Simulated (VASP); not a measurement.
# BaB6 (Pm-3m) in VASP: a series of runs

The runs below take BaB6 through single point, with PBEsol.

Program: VASP 6.6.1. These are calculated values, not measurements. Logs are shortened: lines on timing, memory, paths and dates and some standing lists are left out, and cuts for length are marked.

### Step 1. The cell of the first run

Symmetry: Pm-3m, No. 221, cubic system. The conventional cell has a = 4.268 Å, b = 4.268 Å, c = 4.268 Å, α = 90.00°, β = 90.00°, γ = 90.00°. Within 4.1 Å of Ba (site symmetry m-3m) lie 24 B at 3.14 Å. Within 2.3 Å of B (site symmetry 4mm) lie 5 B at 1.77 Å.

### Step 2. Single point, PBEsol

Contents of INCAR:

```
ALGO = Normal
EDIFF = 1E-6
ENCUT = 500
GGA = PS
GGA_COMPAT = False
ISIF = 2
ISMEAR = -1
LASPH = True
LCHARG = False
LREAL = False
LWAVE = False
NBANDS = 23
NELM = 120
PREC = Accurate
SIGMA = 0.05
```

Contents of KPOINTS:

```
k-points
0
Gamma
  6 6 6
```

Contents of POSCAR:

```
BaB6
1.0
    4.2680000000      0.0000000000      0.0000000000
    0.0000000000      4.2680000000      0.0000000000
    0.0000000000      0.0000000000      4.2680000000
Ba B
1 6
Direct
    0.0000000000      0.0000000000      0.0000000000
    0.5000000000      0.5000000000      0.7930000000
    0.5000000000      0.5000000000      0.2070000000
    0.5000000000      0.7930000000      0.5000000000
    0.7930000000      0.5000000000      0.5000000000
    0.5000000000      0.2070000000      0.5000000000
    0.2070000000      0.5000000000      0.5000000000
```

Potentials or basis: VASP PAW PBE potentials, release 64 (Ba_sv, B).

Launch:

```
> cat potpaw_PBE.64/Ba_sv/POTCAR potpaw_PBE.64/B/POTCAR > POTCAR
> mpirun -np 1 vasp_std > vasp.out
```

OUTCAR:

```text
EDIFF = 1E-6
   ENCUT = 500
   GGA = PS
   ISIF = 2
   ISMEAR = -1
   LASPH = True
   LREAL = False
   NELM = 120
   PREC = Accurate

 ion  position               nearest neighbor table
   1  0.000  0.000  0.000-   2 3.14   3 3.14   4 3.14   5 3.14   6 3.14   7 3.14   4 3.14   5 3.14
                             6 3.14   7 3.14   2 3.14   3 3.14   5 3.14   7 3.14   5 3.14   7 3.14
   2  0.500  0.500  0.793-   3 1.77   4 1.77   5 1.77   6 1.77   7 1.77   1 3.14   1 3.14   1 3.14
                             1 3.14
   3  0.500  0.500  0.207-   2 1.77   4 1.77   5 1.77   6 1.77   7 1.77   1 3.14   1 3.14   1 3.14
                             1 3.14
   4  0.500  0.793  0.500-   6 1.77   3 1.77   5 1.77   2 1.77   7 1.77   1 3.14   1 3.14   1 3.14
                             1 3.14
   5  0.793  0.500  0.500-   7 1.77   3 1.77   4 1.77   6 1.77   2 1.77   1 3.14   1 3.14   1 3.14
                             1 3.14
   6  0.500  0.207  0.500-   4 1.77   3 1.77   2 1.77   5 1.77   7 1.77   1 3.14   1 3.14   1 3.14
                             1 3.14
   7  0.207  0.500  0.500-   5 1.77   3 1.77   4 1.77   2 1.77   6 1.77   1 3.14   1 3.14   1 3.14
                             1 3.14

  LATTYP: Found a simple cubic cell.
 ALAT       =     4.2680000000

  Lattice vectors:

 A1 = (   4.2680000000,   0.0000000000,   0.0000000000)
 A2 = (   0.0000000000,   4.2680000000,   0.0000000000)
 A3 = (   0.0000000000,   0.0000000000,   4.2680000000)

Analysis of symmetry for initial positions (statically):
=====================================================================
 Subroutine PRICEL returns:
 Original cell was already a primitive cell.

 Routine SETGRP: Setting up the symmetry group for a
 simple cubic supercell.

 Subroutine GETGRP returns: Found 48 space group operations
 (whereof 48 operations were pure point group operations)
 out of a pool of 48 trial point group operations.

The static configuration has the point symmetry O_h .

Analysis of symmetry for dynamics (positions and initial velocities):
=====================================================================
 Subroutine PRICEL returns:
 Original cell was already a primitive cell.

 Routine SETGRP: Setting up the symmetry group for a
 simple cubic supercell.

 Subroutine GETGRP returns: Found 48 space group operations
 (whereof 48 operations were pure point group operations)
 out of a pool of 48 trial point group operations.

The dynamic configuration has the point symmetry O_h .

 Subroutine INISYM returns: Found 48 space group operations
 (whereof 48 operations are pure point group operations),
 and found     1 'primitive' translations

----------------------------------------------------------------------------------------

                                     Primitive cell

  volume of cell :      77.7451

  direct lattice vectors                    reciprocal lattice vectors
     4.268000000  0.000000000  0.000000000     0.234301781  0.000000000  0.000000000
     0.000000000  4.268000000  0.000000000     0.000000000  0.234301781  0.000000000
     0.000000000  0.000000000  4.268000000     0.000000000  0.000000000  0.234301781

  length of vectors
     4.268000000  4.268000000  4.268000000     0.234301781  0.234301781  0.234301781

  position of ions in fractional coordinates (direct lattice)
     0.000000000  0.000000000  0.000000000
     0.500000000  0.500000000  0.793000000
     0.500000000  0.500000000  0.207000000
     0.500000000  0.793000000  0.500000000
     0.793000000  0.500000000  0.500000000
     0.500000000  0.207000000  0.500000000
     0.207000000  0.500000000  0.500000000

  ion indices of the primitive-cell ions
   primitive index   ion index
                 1           1
                 2           2
                 3           3
                 4           4
                 5           5
                 6           6
                 7           7

----------------------------------------------------------------------------------------

 KPOINTS: k-points

Automatic generation of k-mesh.
 Grid dimensions read from file:
 generate k-points for:    6    6    6

 Generating k-lattice:

  Cartesian coordinates                     Fractional coordinates (reciprocal lattice)
     0.039050297  0.000000000  0.000000000     0.166666667  0.000000000  0.000000000
     0.000000000  0.039050297  0.000000000     0.000000000  0.166666667  0.000000000
     0.000000000  0.000000000  0.039050297     0.000000000  0.000000000  0.166666667

  Length of vectors
     0.039050297  0.039050297  0.039050297

  Shift w.r.t. Gamma in fractional coordinates (k-lattice)
     0.000000000  0.000000000  0.000000000

 Subroutine IBZKPT returns following result:
 ===========================================

 Found     20 irreducible k-points:

 Following reciprocal coordinates:
            Coordinates               Weight
  0.000000  0.000000  0.000000      1.000000
  0.166667  0.000000  0.000000      6.000000
  0.333333  0.000000  0.000000      6.000000
  0.500000  0.000000  0.000000      3.000000
  0.166667  0.166667  0.000000     12.000000
  0.333333  0.166667  0.000000     24.000000
[... 12 lines left out ...]
  0.500000  0.500000  0.333333      6.000000
  0.500000  0.500000  0.500000      1.000000
   k-points           NKPTS =     20   k-points in BZ     NKDIM =     20   number of bands    NBANDS=     23
   number of dos      NEDOS =    301   number of ions     NIONS =      7
   total plane-waves  NPLWV =  32768
   dimension x,y,z NGX =    32 NGY =   32 NGZ =   32
   dimension x,y,z NGXF=    64 NGYF=   64 NGZF=   64
   ions per type =               1   6
   NGX,Y,Z   is equivalent  to a cutoff of  12.46, 12.46, 12.46 a.u.
   NGXF,Y,Z  is equivalent  to a cutoff of  24.93, 24.93, 24.93 a.u.
 SYSTEM =  unknown system
   PREC   = accura    normal or accurate (medium, high low for compatibility)
   ISTART =      0    job   : 0-new  1-cont  2-samecut
   ICHARG =      2    charge: 1-file 2-atom 10-const
   ISPIN  =      1    spin polarized calculation?
   LNONCOLLINEAR =      F non collinear calculations
   LSORBIT =      F    spin-orbit coupling
   LASPH  =      T    aspherical Exc in radial PAW
   ENCUT  =  500.0 eV  36.75 Ry    6.06 a.u.   7.78  7.78  7.78*2*pi/ulx,y,z
   NELM   =    120;   NELMIN=  2; NELMDL= -5     # of ELM steps
   EDIFF  = 0.1E-05   stopping-criterion for ELM
   LREAL  =      F    real-space projection
   EDIFFG = 0.1E-04   stopping-criterion for IOM
   NSW    =      0    number of steps for IOM
   IBRION =     -1    ionic relax: 0-MD 1-quasi-New 2-CG
   NFREE  =      0    steps in history (QN), initial steepest desc. (CG)
   ISIF   =      2    stress and relaxation
   ISYM   =      2    0-nonsym 1-usesym 2-fastsym
   POTIM  = 0.5000    time-step for ionic-motion
   TEBEG  =    0.0;   TEEND  =   0.0 temperature during run
   PSTRESS=    0.0 pullay stress
   NELECT =      28.0000    total number of electrons
   NUPDOWN=      -1.0000    fix difference up-down
   EMIN   =  10.00;   EMAX   =-10.00  energy-range for DOS
   EFERMI =   0.00;   METHOD = LEGACY
   ISMEAR =    -1;   SIGMA  =   0.05  broadening in eV -4-tet -1-fermi 0-gaus
   EFERMI_NEDOS =   21; number of points for ismear=-14 and -15
   IALGO  =     38    algorithm
   IMIX   =      4    mixing-type and parameters
     AMIX     =   0.40;   BMIX     =  1.00
     AMIX_MAG =   1.60;   BMIX_MAG =  1.00
  volume/ion in A,a.u.               =      11.11        74.95
  Fermi-wavevector in a.u.,A,eV,Ry     =   1.164760  2.201077 18.458558  1.356666
  Thomas-Fermi vector in A             =   2.301294
   LORBIT       =      0    0 simple, 1 ext, 2 COOP (PROOUT), +10 PAW based schemes
   GGA     = PS    functional components
   LHFCALC =     F    Hartree Fock is set to
   AEXX    =    0.0000 exact exchange contribution
   IVDW    =     0    specifies the selected vdW correction
   LEPSILON=     F    determine dielectric tensor
   LRPA    =     F    only Hartree local field effects (RPA)
 non-spin polarized calculation
  energy-cutoff  :      500.00
  volume of cell :       77.75
 maximum number of plane-waves:      2008
 NGX is ok and might be reduce to    32
   NGX = 15   NGY = 15   NGZ = 15

 number of electron      27.9999999 magnetization

 Free energy of the ion-electron system (eV)
  ---------------------------------------------------
  ext. energy  EPLUGINS =         0.00000000
  ---------------------------------------------------
  free energy    TOTEN  =       -47.27854557 eV

  energy without entropy =      -47.27593468  energy(sigma->0) =      -47.27724013

 E-fermi :   4.0420     XC(G=0): -10.8682

 val. band max:        3.9611150620   @ k =   0.3333   0.0000   0.0000
 cond. band min:       4.0636324773   @ k =   0.5000   0.0000   0.0000
 fundamental gap:      0.1025174153
 Fermi energy:         4.0420165577

 k-point     1 :       0.0000    0.0000    0.0000
  band No.  band energies     occupation
      1     -22.4216      2.00000
      2      -9.6743      2.00000
      3      -7.7693      2.00000
      4      -7.7693      2.00000
      5      -7.7693      2.00000
      6      -1.8924      2.00000
[... 15 lines left out ...]
     22      10.8692      0.00000
     23      12.2275      0.00000

 k-point     2 :       0.1667    0.0000    0.0000
  band No.  band energies     occupation
      1     -22.4124      2.00000
      2      -9.7631      2.00000
      3      -7.7310      2.00000
      4      -7.7310      2.00000
      5      -7.7206      2.00000
      6      -3.0574      2.00000
[... 15 lines left out ...]
     22      10.3941      0.00000
     23      10.9473      0.00000
[... 440 lines left out ...]
     22      11.6549      0.00000
     23      12.2728      0.00000

 k-point    20 :       0.5000    0.5000    0.5000
  band No.  band energies     occupation
      1     -22.3181      2.00000
      2      -9.0146      2.00000
      3      -8.1243      2.00000
      4      -8.1243      2.00000
      5      -8.1243      2.00000
      6      -4.0468      2.00000
[... 15 lines left out ...]
     22      11.9325      0.00000
     23      11.9325      0.00000

------------------------ aborting loop because EDIFF is reached ----------------------------------------

  FORCE on cell =-STRESS in cart. coord.  units (eV):
  Direction    XX          YY          ZZ          XY          YZ          ZX
  --------------------------------------------------------------------------------------
  -------------------------------------------------------------------------------------
  Total       -0.5040678     -0.5040678     -0.5040678      0.0000000      0.0000000     -0.0000000
  in kB      -10.3878648    -10.3878648    -10.3878648      0.0000000      0.0000000     -0.0000000
  external PRESSURE =     -10.3878648 kB  Pullay stress =       0.0000000 kB

 VOLUME and BASIS-vectors are now :
 -----------------------------------------------------------------------------
  energy-cutoff  :      500.00
  volume of cell :       77.75
      direct lattice vectors                 reciprocal lattice vectors
     4.268000000  0.000000000  0.000000000     0.234301781  0.000000000  0.000000000
     0.000000000  4.268000000  0.000000000     0.000000000  0.234301781  0.000000000
     0.000000000  0.000000000  4.268000000     0.000000000  0.000000000  0.234301781

 POSITION                                       TOTAL-FORCE (eV/Angst)
 -----------------------------------------------------------------------------------
      0.00000      0.00000      0.00000         0.000000      0.000000      0.000000
      2.13400      2.13400      3.38452        -0.000000     -0.000000      0.437669
      2.13400      2.13400      0.88348         0.000000      0.000000     -0.437669
      2.13400      3.38452      2.13400         0.000000      0.437669      0.000000
      3.38452      2.13400      2.13400         0.437669      0.000000      0.000000
      2.13400      0.88348      2.13400        -0.000000     -0.437669      0.000000
      0.88348      2.13400      2.13400        -0.437669     -0.000000      0.000000
 -----------------------------------------------------------------------------------
    total drift:                                0.000000     -0.000000     -0.000000

  FREE ENERGIE OF THE ION-ELECTRON SYSTEM (eV)
  ---------------------------------------------------
  free  energy   TOTEN  =       -47.2785455690 eV

  energy  without entropy=      -47.2759346826  energy(sigma->0) =      -47.27724013
```

Run time: 27 s. Hardware: 1 thread of Intel Xeon (Emerald Rapids), shared host; peak memory 0.19 GiB.

Results:

| Quantity | Value |
| --- | --- |
| Free energy | -47.2785 eV |
| Pressure | -1.0 GPa |
| Largest force | 0.438 eV/Å |
| Band gap on the k mesh | 0.10 eV (least direct gap 0.17 eV) |

Forces on the atoms (eV/Å):
```
Ba   0.000  0.000  0.000
B    0.000  0.000  0.438
B    0.000  0.000 -0.438
B    0.000  0.438  0.000
B    0.438  0.000  0.000
B    0.000 -0.438  0.000
B   -0.438  0.000  0.000
```

Levels at points of the mesh, in eV from the valence-band top:
```csv
k point,band 11,band 12,band 13,band 14,band 15,band 16,band 17,band 18
"(0.00, 0.00, 0.00)",-4.81,-0.27,-0.27,-0.27,2.98,2.98,2.98,4.03
"(0.50, 0.00, 0.00)",-1.51,-1.51,-1.29,-0.06,0.10,3.63,3.63,5.27
"(0.50, 0.50, 0.00)",-2.46,-2.46,-1.01,-1.01,3.99,3.99,5.22,5.35
"(0.50, 0.50, 0.50)",-2.47,-0.69,-0.69,-0.69,4.93,7.19,7.19,7.19
```

Caveat: the PAW data sets were made with another functional, which shifts forces and pressure a little; spin-orbit coupling is left out, which moves the levels of the heavy elements. A k mesh can miss the band edges.

### Step 3. Single point, PBEsol, non-collinear spin, zero start, spin-orbit coupling

Contents of INCAR:

```
SYSTEM = BaB6
PREC     = Accurate       ! precision mode
ENCUT    = 500            ! plane-wave cutoff, eV
EDIFF    = 1E-6           ! SCF threshold, eV
ISMEAR   = -1             ! smearing method
SIGMA    = 0.05           ! smearing width, eV
LREAL    = .FALSE.        ! projectors in reciprocal space
LASPH    = .TRUE.         ! aspherical terms in the spheres
NELM     = 200            ! most SCF steps
ALGO     = Normal         ! electronic algorithm
ISIF     = 2              ! what is computed and relaxed
LWAVE    = .FALSE.        ! write WAVECAR
LCHARG   = .TRUE.         ! write CHGCAR
LNONCOLLINEAR= .TRUE.         ! non-collinear magnetism
MAGMOM   = 0 0 0 0 0 0 0 0 0 0 0 0 0 0 0 0 0 0 0 0 0 ! initial moments
LORBIT   = 11             ! projections on sites
LSORBIT  = .TRUE.         ! spin-orbit coupling
GGA_COMPAT= .FALSE.      
LORBMOM  = .TRUE.       
GGA      = PS             ! functional
LVHAR    = .TRUE.       
NBANDS   = 45             ! bands
```

Contents of KPOINTS:

```
regular mesh
0
G
  6 6 6
  0 0 0
```

POSCAR is that of step 2.

Potentials or basis: VASP PAW PBE potentials, release 64 (Ba_sv, B).

Launch:

```
> cat potpaw_PBE.64/Ba_sv/POTCAR potpaw_PBE.64/B/POTCAR > POTCAR
> mpirun -np 1 vasp_ncl > vasp.out
```

It took 2.4 min on 1 thread of Intel Xeon (Emerald Rapids), shared host; peak memory 0.35 GiB.

The run converged. Its results:

- Free energy: -47.4729 eV
- Pressure: -1.0 GPa
- Largest force: 0.438 eV/Å
- Net moment: 0.00 μB per cell
- Valence electrons inside the program's atomic spheres: Ba 7.99; B 1.99

Forces in eV/Å, atoms in the order of the input:
```
Ba   0.000  0.000  0.000
B    0.000  0.000  0.438
B    0.000  0.000 -0.438
B    0.000  0.438  0.000
B    0.438  0.000  0.000
B    0.000 -0.438  0.000
B   -0.438  0.000  0.000
```

Moments on the atoms (μB; x, y, z):
```
Ba  0.00 0.00 0.00
B   0.00 0.00 0.00
B   0.00 0.00 0.00
B   0.00 0.00 0.00
B   0.00 0.00 0.00
B   0.00 0.00 0.00
B   0.00 0.00 0.00
```

Caveat: the PAW data sets were made with another functional, which shifts forces and pressure a little.
